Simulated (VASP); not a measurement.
# Ta3Ru (Cmmm) in VASP: notebook

The runs below take Ta3Ru through single point, with PBEsol.

Everything below comes from runs of VASP 6.6.1. Logs are shortened: lines on timing, memory, paths and dates and some standing lists are left out, and cuts for length are marked.

**1. The cell of the first run**

It takes space group Cmmm (No. 65, orthorhombic). The conventional cell has a = 3.270 Å, b = 4.589 Å, c = 8.634 Å, α = 90.00°, β = 90.00°, γ = 90.00°. Ta (site symmetry mm2) has 4 Ru at 2.61 to 3.07 Å and 10 Ta at 2.80 to 3.27 Å within 3.4 Å. Within 3.7 Å of Ta (site symmetry mmm) lie 14 Ta at 2.80 to 3.27 Å. Ru (site symmetry mmm) has 8 Ta at 2.61 to 3.07 Å and 6 Ru at 2.82 to 3.27 Å within 3.4 Å.

**2. Single point, PBEsol (16.20 Å³/atom)**

The input, INCAR:

```
PREC = Accurate
ENCUT = 520
EDIFF = 1E-6
ISMEAR = -1
SIGMA = 0.05
LREAL = False
LASPH = True
NELM = 80
ALGO = Fast
ISIF = 2
LWAVE = False
LCHARG = False
GGA = PS
NBANDS = 32
```

The input, KPOINTS:

```
Automatic mesh
0
Gamma
  10 10 3
```

The input, POSCAR:

```
Ta3Ru
1.0
    1.6350173782     -2.2944953179      0.0000000000
    1.6350173782      2.2944953179      0.0000000000
    0.0000000000      0.0000000000      8.6342659203
Ta Ru
3 1
Direct
    0.5000000000      0.5000000000      0.2361160000
    0.0000000000      0.0000000000      0.5000000000
    0.5000000000      0.5000000000      0.7638840000
    0.0000000000      0.0000000000      0.0000000000
```

Potentials or basis: VASP PAW PBE potentials, release 64 (Ta_pv, Ru_pv).

Launch:

```
cat potpaw_PBE.64/Ta_pv/POTCAR potpaw_PBE.64/Ru_pv/POTCAR > POTCAR
mpirun -np 1 vasp_std > vasp.out
```

OUTCAR:

```text
PREC = Accurate
   ENCUT = 520
   EDIFF = 1E-6
   ISMEAR = -1
   LREAL = False
   LASPH = True
   NELM = 80
   ISIF = 2
   GGA = PS

 ion  position               nearest neighbor table
   1  0.500  0.500  0.236-   4 2.61   4 2.61   2 2.80   2 2.80   4 3.07   4 3.07   2 3.23   2 3.23

   2  0.000  0.000  0.500-   1 2.80   3 2.80   1 2.80   3 2.80   1 3.23   3 3.23   1 3.23   3 3.23

   3  0.500  0.500  0.764-   4 2.61   4 2.61   2 2.80   2 2.80   4 3.07   4 3.07   2 3.23   2 3.23

   4  0.000  0.000  0.000-   1 2.61   3 2.61   1 2.61   3 2.61   1 3.07   3 3.07   1 3.07   3 3.07

  LATTYP: Found a base centered orthorhombic cell.
 ALAT       =     3.2700347564
 B/A-ratio  =     1.4033461347
 C/A-ratio  =     2.6404202290

  Lattice vectors:

 A1 = (   1.6350173782,  -2.2944953179,   0.0000000000)
 A2 = (   1.6350173782,   2.2944953179,   0.0000000000)
 A3 = (   0.0000000000,   0.0000000000,   8.6342659203)

Analysis of symmetry for initial positions (statically):
=====================================================================
 Subroutine PRICEL returns:
 Original cell was already a primitive cell.

 Routine SETGRP: Setting up the symmetry group for a
 base centered orthorhombic supercell.

 Subroutine GETGRP returns: Found  8 space group operations
 (whereof  8 operations were pure point group operations)
 out of a pool of  8 trial point group operations.

The static configuration has the point symmetry D_2h.

Analysis of symmetry for dynamics (positions and initial velocities):
=====================================================================
 Subroutine PRICEL returns:
 Original cell was already a primitive cell.

 Routine SETGRP: Setting up the symmetry group for a
 base centered orthorhombic supercell.

 Subroutine GETGRP returns: Found  8 space group operations
 (whereof  8 operations were pure point group operations)
 out of a pool of  8 trial point group operations.

The dynamic configuration has the point symmetry D_2h.

 Subroutine INISYM returns: Found  8 space group operations
 (whereof  8 operations are pure point group operations),
 and found     1 'primitive' translations

----------------------------------------------------------------------------------------

                                     Primitive cell

  volume of cell :      64.7836

  direct lattice vectors                    reciprocal lattice vectors
     1.635017378 -2.294495318  0.000000000     0.305807147 -0.217912844  0.000000000
     1.635017378  2.294495318  0.000000000     0.305807147  0.217912844  0.000000000
     0.000000000  0.000000000  8.634265920     0.000000000  0.000000000  0.115817605

  length of vectors
     2.817443982  2.817443982  8.634265920     0.375505018  0.375505018  0.115817605

  position of ions in fractional coordinates (direct lattice)
     0.500000000  0.500000000  0.236116000
     0.000000000  0.000000000  0.500000000
     0.500000000  0.500000000  0.763884000
     0.000000000  0.000000000  0.000000000

  ion indices of the primitive-cell ions
   primitive index   ion index
                 1           1
                 2           2
                 3           3
                 4           4

----------------------------------------------------------------------------------------

 KPOINTS: Automatic mesh

Automatic generation of k-mesh.
 Grid dimensions read from file:
 generate k-points for:   10   10    3

 Generating k-lattice:

  Cartesian coordinates                     Fractional coordinates (reciprocal lattice)
     0.030580715 -0.021791284  0.000000000     0.100000000  0.000000000  0.000000000
     0.030580715  0.021791284  0.000000000     0.000000000  0.100000000  0.000000000
     0.000000000  0.000000000  0.038605868     0.000000000  0.000000000  0.333333333

  Length of vectors
     0.037550502  0.037550502  0.038605868

  Shift w.r.t. Gamma in fractional coordinates (k-lattice)
     0.000000000  0.000000000  0.000000000

 Subroutine IBZKPT returns following result:
 ===========================================

 Found     62 irreducible k-points:

 Following reciprocal coordinates:
            Coordinates               Weight
  0.000000  0.000000  0.000000      1.000000
  0.100000 -0.000000  0.000000      4.000000
  0.200000 -0.000000  0.000000      4.000000
  0.300000 -0.000000  0.000000      4.000000
  0.400000 -0.000000  0.000000      4.000000
  0.500000 -0.000000  0.000000      2.000000
[... 16 lines left out ...]
  0.300000  0.300000  0.000000      2.000000
  0.400000  0.300000  0.000000      4.000000
 [... further k-points ...]
   k-points           NKPTS =     62   k-points in BZ     NKDIM =     62   number of bands    NBANDS=     32
   number of dos      NEDOS =    301   number of ions     NIONS =      4
   total plane-waves  NPLWV =  36864
   dimension x,y,z NGX =    24 NGY =   24 NGZ =   64
   dimension x,y,z NGXF=    48 NGYF=   48 NGZF=  128
   ions per type =               3   1
   NGX,Y,Z   is equivalent  to a cutoff of  14.16, 14.16, 12.32 a.u.
   NGXF,Y,Z  is equivalent  to a cutoff of  28.32, 28.32, 24.65 a.u.
 SYSTEM =  unknown system
   PREC   = accura    normal or accurate (medium, high low for compatibility)
   ISTART =      0    job   : 0-new  1-cont  2-samecut
   ICHARG =      2    charge: 1-file 2-atom 10-const
   ISPIN  =      1    spin polarized calculation?
   LNONCOLLINEAR =      F non collinear calculations
   LSORBIT =      F    spin-orbit coupling
   LASPH  =      T    aspherical Exc in radial PAW
   ENCUT  =  520.0 eV  38.22 Ry    6.18 a.u.   5.24  5.24 16.05*2*pi/ulx,y,z
   NELM   =     80;   NELMIN=  2; NELMDL= -5     # of ELM steps
   EDIFF  = 0.1E-05   stopping-criterion for ELM
   LREAL  =      F    real-space projection
   EDIFFG = 0.1E-04   stopping-criterion for IOM
   NSW    =      0    number of steps for IOM
   IBRION =     -1    ionic relax: 0-MD 1-quasi-New 2-CG
   NFREE  =      0    steps in history (QN), initial steepest desc. (CG)
   ISIF   =      2    stress and relaxation
   ISYM   =      2    0-nonsym 1-usesym 2-fastsym
   POTIM  = 0.5000    time-step for ionic-motion
   TEBEG  =    0.0;   TEEND  =   0.0 temperature during run
   PSTRESS=    0.0 pullay stress
   NELECT =      47.0000    total number of electrons
   NUPDOWN=      -1.0000    fix difference up-down
   EMIN   =  10.00;   EMAX   =-10.00  energy-range for DOS
   EFERMI =   0.00;   METHOD = LEGACY
   ISMEAR =    -1;   SIGMA  =   0.05  broadening in eV -4-tet -1-fermi 0-gaus
   EFERMI_NEDOS =   21; number of points for ismear=-14 and -15
   IALGO  =     68    algorithm
   IMIX   =      4    mixing-type and parameters
     AMIX     =   0.40;   BMIX     =  1.00
     AMIX_MAG =   1.60;   BMIX_MAG =  1.00
  volume/ion in A,a.u.               =      16.20       109.30
  Fermi-wavevector in a.u.,A,eV,Ry     =   1.471022  2.779828 29.441719  2.163905
  Thomas-Fermi vector in A             =   2.586208
   LORBIT       =      0    0 simple, 1 ext, 2 COOP (PROOUT), +10 PAW based schemes
   GGA     = PS    functional components
   LHFCALC =     F    Hartree Fock is set to
   AEXX    =    0.0000 exact exchange contribution
   IVDW    =     0    specifies the selected vdW correction
   LEPSILON=     F    determine dielectric tensor
   LRPA    =     F    only Hartree local field effects (RPA)
 non-spin polarized calculation
 RMM-DIIS sequential band-by-band and
  energy-cutoff  :      520.00
  volume of cell :       64.78
 maximum number of plane-waves:      1760
 NGX is ok and might be reduce to    24
   NGX = 11   NGY = 11   NGZ = 33

 number of electron      47.0000006 magnetization

 Free energy of the ion-electron system (eV)
  ---------------------------------------------------
  ext. energy  EPLUGINS =         0.00000000
  ---------------------------------------------------
  free energy    TOTEN  =       -48.17805140 eV

  energy without entropy =      -48.14194800  energy(sigma->0) =      -48.15999970

 E-fermi :   7.4370     XC(G=0): -13.2706

 val. band max:        7.4325607330   @ k =   0.4000  -0.0000   0.3333
 cond. band min:       7.4390879593   @ k =   0.4000   0.1000   0.0000
 fundamental gap:      0.0065272263
 Fermi energy:         7.4369783240

 k-point     1 :       0.0000    0.0000    0.0000
  band No.  band energies     occupation
      1     -35.4411      2.00000
      2     -35.2030      2.00000
      3     -34.9789      2.00000
      4     -26.8916      2.00000
      5     -26.5912      2.00000
      6     -26.1366      2.00000
[... 24 lines left out ...]
     31      11.2298      0.00000
     32      11.3254      0.00000

 k-point     2 :       0.1000   -0.0000    0.0000
  band No.  band energies     occupation
      1     -35.4367      2.00000
      2     -35.2217      2.00000
      3     -34.9983      2.00000
      4     -26.8688      2.00000
      5     -26.5931      2.00000
      6     -26.1831      2.00000
[... 24 lines left out ...]
     31      10.8959      0.00000
     32      11.2829      0.00000

 k-point     3 :       0.2000   -0.0000    0.0000
  band No.  band energies     occupation
      1     -35.4253      2.00000
      2     -35.2832      2.00000
      3     -35.0357      2.00000
      4     -26.8152      2.00000
      5     -26.6171      2.00000
      6     -26.3669      2.00000
[... 24 lines left out ...]
     31      11.2310      0.00000
     32      11.3060      0.00000

 k-point     4 :       0.3000   -0.0000    0.0000
  band No.  band energies     occupation
      1     -35.4112      2.00000
      2     -35.3769      2.00000
      3     -35.0625      2.00000
      4     -26.8273      2.00000
      5     -26.7190      2.00000
      6     -26.6281      2.00000
[... 654 lines left out ...]
     31       9.9824      0.00000
     32      10.4088      0.00000

 k-point    23 :       0.3000    0.3000    0.0000
  band No.  band energies     occupation
      1     -35.4022      2.00000
      2     -35.3829      2.00000
      3     -35.2630      2.00000
      4     -26.7540      2.00000
      5     -26.7021      2.00000
      6     -26.6469      2.00000
[... 24 lines left out ...]
     31      11.9969      0.00000
     32      12.0751      0.00000

 k-point    24 :       0.4000    0.3000    0.0000
  band No.  band energies     occupation
      1     -35.4242      2.00000
      2     -35.3738      2.00000
      3     -35.2994      2.00000
      4     -26.8638      2.00000
      5     -26.8528      2.00000
      6     -26.7137      2.00000
[... 24 lines left out ...]
     31      12.2575      0.00000
     32      12.3353      0.00000

 [... further k-points ...]

------------------------ aborting loop because EDIFF is reached ----------------------------------------

  FORCE on cell =-STRESS in cart. coord.  units (eV):
  Direction    XX          YY          ZZ          XY          YZ          ZX
  --------------------------------------------------------------------------------------
  -------------------------------------------------------------------------------------
  Total        2.1119538      2.5355515      2.7269585      0.0000000      0.0000000      0.0000000
  in kB       52.2312028     62.7072925     67.4410217      0.0000000      0.0000000      0.0000000
  external PRESSURE =      60.7931724 kB  Pullay stress =       0.0000000 kB

 VOLUME and BASIS-vectors are now :
 -----------------------------------------------------------------------------
  energy-cutoff  :      520.00
  volume of cell :       64.78
      direct lattice vectors                 reciprocal lattice vectors
     1.635017378 -2.294495318  0.000000000     0.305807147 -0.217912844  0.000000000
     1.635017378  2.294495318  0.000000000     0.305807147  0.217912844  0.000000000
     0.000000000  0.000000000  8.634265920     0.000000000  0.000000000  0.115817605

 POSITION                                       TOTAL-FORCE (eV/Angst)
 -----------------------------------------------------------------------------------
      1.63502      0.00000      2.03869         0.000000      0.000000      0.071886
      0.00000      0.00000      4.31713        -0.000000      0.000000      0.000000
      1.63502      0.00000      6.59558        -0.000000      0.000000     -0.071886
      0.00000      0.00000      0.00000        -0.000000      0.000000      0.000000
 -----------------------------------------------------------------------------------
    total drift:                                0.000000     -0.000000      0.000000

  FREE ENERGIE OF THE ION-ELECTRON SYSTEM (eV)
  ---------------------------------------------------
  free  energy   TOTEN  =       -48.1780514001 eV

  energy  without entropy=      -48.1419480044  energy(sigma->0) =      -48.15999970
```

Run time: 2.3 min. Hardware: 1 thread of Intel Xeon Platinum 8488C (Sapphire Rapids), shared host; peak memory 0.26 GiB.

What came out:

| Property | Result |
| --- | --- |
| Free energy | -48.1781 eV |
| Pressure | 6.1 GPa |
| Largest force | 0.072 eV/Å |
| Band gap on the k mesh | zero (an odd number of electrons rules out a gap without spin polarisation) |

Forces in eV/Å, atoms in the order of the input:
```
Ta   0.000  0.000  0.072
Ta   0.000  0.000  0.000
Ta   0.000  0.000 -0.072
Ru   0.000  0.000  0.000
```

Stress tensor (GPa, compression positive):
```
5.22 0.00 0.00
0.00 6.27 0.00
0.00 0.00 6.74
```

Caveat: the cell stands under pressure; the PAW data sets were made with another functional, which shifts forces and pressure a little; spin-orbit coupling is left out, which moves the levels of the heavy elements.

**3. Single point, PBEsol (16.54 Å³/atom)**

This run uses another cell than the first one, of 16.54 Å³/atom.

The input, INCAR:

```
ALGO = Fast ; EDIFF = 1E-7
ENCUT = 520 ; GGA = PS
ISIF = 2 ; ISMEAR = -1
LASPH = True ; LCHARG = False
LREAL = False ; LWAVE = False
NBANDS = 32 ; NELM = 80
PREC = Accurate ; SIGMA = 0.05
```

The input, KPOINTS:

```
k-points
0
Gamma
  10 10 3
```

The input, POSCAR:

```
Ta3Ru
1.0
    1.6465319645     -2.3106542680      0.0000000000
    1.6465319645      2.3106542680      0.0000000000
    0.0000000000      0.0000000000      8.6950726133
Ta Ru
3 1
Direct
    0.5000000000      0.5000000000      0.2361160000
    0.0000000000      0.0000000000      0.5000000000
    0.5000000000      0.5000000000      0.7638840000
    0.0000000000      0.0000000000      0.0000000000
```

Potentials or basis: VASP PAW PBE potentials, release 64 (Ta_pv, Ru_pv).

Launch:

```
cat potpaw_PBE.64/Ta_pv/POTCAR potpaw_PBE.64/Ru_pv/POTCAR > POTCAR
mpirun -np 1 vasp_std > vasp.out
```

Run time: 2.7 min. Hardware: 1 thread of Intel Xeon Platinum 8488C (Sapphire Rapids), shared host; peak memory 0.27 GiB.

Results (log left out):

```yaml
Free_energy: -48.2075 eV
Pressure: 0.7 GPa
Largest_force: 0.005 eV/Å
Band_gap_on_the_k_mesh: zero (an odd number of electrons rules out a gap without spin polarisation)
```

Forces on the atoms (eV/Å):
```
Ta   0.000  0.000  0.005
Ta   0.000  0.000  0.000
Ta   0.000  0.000 -0.005
Ru   0.000  0.000  0.000
```

Stress tensor (GPa, compression positive):
```
-0.03  0.00  0.00
 0.00  1.19  0.00
 0.00  0.00  1.09
```

Levels at points of the mesh, in eV from the Fermi level:
| k point | band 19 | band 20 | band 21 | band 22 | band 23 | band 24 | band 25 | band 26 | band 27 | band 28 |
| --- | --- | --- | --- | --- | --- | --- | --- | --- | --- | --- |
| (0.00, 0.00, 0.00) | -1.42 | -1.35 | -1.12 | -0.90 | -0.46 | -0.10 | 0.26 | 1.02 | 1.94 | 2.31 |
| (0.50, 0.00, 0.00) | -2.24 | -1.74 | -1.37 | -1.15 | -0.09 | 0.12 | 1.33 | 1.48 | 2.96 | 3.29 |
| (0.50, 0.50, 0.00) | -2.76 | -2.57 | -0.15 | -0.11 | 0.52 | 1.18 | 1.18 | 1.77 | 3.55 | 4.12 |

Caveat: the PAW data sets were made with another functional, which shifts forces and pressure a little; spin-orbit coupling is left out, which moves the levels of the heavy elements.
